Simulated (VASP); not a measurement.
# Settings for TiAl: core levels, initial state

TiAl, slab, 6 atoms in the cell. LDA, core levels, initial state; PAW potentials Al, Ti_sv (LDA set). VASP 6.6.1.

Wanted: core level below the reference within 0.02 eV.

POSCAR:
```
TiAl
1.0
    2.8373000000      0.0000000000      0.0000000000
    0.0000000000      2.8373000000      0.0000000000
    0.0000000000      0.0000000000     25.1477500000
Al Ti
3 3
Direct
    0.5000000000      0.5000000000      0.2982374169
    0.5000000000      0.5000000000      0.4596474834
    0.5000000000      0.5000000000      0.6210575499
    0.0000000000      0.0000000000      0.3789424501
    0.0000000000      0.0000000000      0.5403525166
    0.0000000000      0.0000000000      0.7017625831
```

The series start from ENCUT (eV): 450; k mesh: 19 × 19 × 1; EDIFF (eV): 1e-7; ALGO: Normal; PREC: Accurate. Each series keeps the choices made before it, and each single choice may use up half of a tolerance.

## ENCUT (eV)

| ENCUT (eV) | Core level below the reference, largest deviation (eV) | SCF iterations |
|---|---|---|
| 300 | 0.045 | 31 |
| 350 | 0.045 | 30 |
| 450 | 0.006 | 30 |
| 500 | 0.001 | 30 |
| 550 | 0.002 | 31 |
| 700 (reference) | 0.000 | 31 |

Chosen: 450, the loosest value from which every tighter one stays within half of the tolerance.

## k mesh

| k mesh | Core level below the reference, largest deviation (eV) | SCF iterations | Time (s) |
|---|---|---|---|
| 9 × 9 × 1 | 0.077 | 30 | 74 |
| 11 × 11 × 1 | 0.012 | 30 | 72 |
| 14 × 14 × 1 | 0.023 | 30 | 140 |
| 16 × 16 × 1 | 0.019 | 30 | 181 |
| 19 × 19 × 1 | 0.018 | 30 | 171 |
| 23 × 23 × 1 | 0.009 | 30 | 269 |
| 27 × 27 × 1 (reference) | 0.000 | 30 | 265 |

Chosen: 23 × 23 × 1.

## EDIFF (eV)

| EDIFF (eV) | Core level below the reference, largest deviation (eV) | SCF iterations | Time (s) |
|---|---|---|---|
| 0.0001 | 0.006 | 18 | 99 |
| 1e-5 | 0.001 | 27 | 218 |
| 1e-6 | 0.000 | 29 | 218 |
| 1e-7 | 0.000 | 30 | 269 |
| 1e-8 (reference) | 0.000 | 32 | 244 |

Chosen: 0.0001.

## ALGO

| ALGO | Core level below the reference, largest deviation (eV) | SCF iterations | Time (s) |
|---|---|---|---|
| Normal | 0.000 | 18 | 99 |
| Fast | 0.006 | 27 | 226 |
| All | 0.214 | 49 | 305 |

Chosen: Normal; no other choice that stays within half of the tolerance saves 30 % of the time.

All of these runs have EDIFF = 0.0001, as chosen above, so part of the differences may be unfinished self-consistency or another electronic state.

## PREC

| PREC | Core level below the reference, largest deviation (eV) | SCF iterations | Time (s) |
|---|---|---|---|
| Accurate | 0.000 | 18 | 99 |
| Normal | 0.001 | 18 | 105 |

Chosen: Accurate.

## All choices together

| Input | Core level below the reference, largest deviation (eV) | Time (s) |
|---|---|---|
| defaults, on a 16 × 16 × 1 mesh (naive) | 0.032 | 31 |
| chosen settings | 0.019 | 99 |
| reference settings throughout | 0.000 | 520 |

The tolerance is met.

Values of the reference run: Core level below the reference: 64.55, 63.74, 63.74, 437.6, 437.5, 437.9 eV below the Fermi level.

## The input

INCAR:
```
GGA = CA
PREC = Accurate
ENCUT = 450
EDIFF = 1E-4
LREAL = F
LASPH = T
ALGO = Normal
NELM = 120
LWAVE = F
LCHARG = F
ISMEAR = 0
SIGMA = 0.02
ICORELEVEL = 1
KPAR = 4
```

KPOINTS:
```
Automatic mesh
0
Gamma
  23 23 1
  0 0 0
```

Commands:
```
cat potpaw_LDA.64/Al/POTCAR potpaw_LDA.64/Ti_sv/POTCAR > POTCAR
mpirun -np 4 vasp_std > vasp.out
```

Limits: Levels are depths of Al 2p, Ti 2p below the Fermi level, elements in the POSCAR's order; the Al and Ti sites differ; a column by element shows one of them, the first in the POSCAR or the atom that is moved; the slab has no dipole correction, so unlike faces leave a field in it that shifts levels from layer to layer; at EDIFF = 0.0001 ALGO = All ends 10.7 times the tolerance away, so this threshold isn't safe for every algorithm.

The chosen input took VASP 6.6.1 99 s on 4 cores (Intel Xeon Platinum 8488C (Sapphire Rapids)), a shared host.

## An input that fails: threshold far too loose

It runs to its end, but against the unchanged starting input it is off by 0.063 eV in the core level below the reference.

Changes against the starting input:
```
- EDIFF = 1e-07
+ EDIFF = 0.01
```
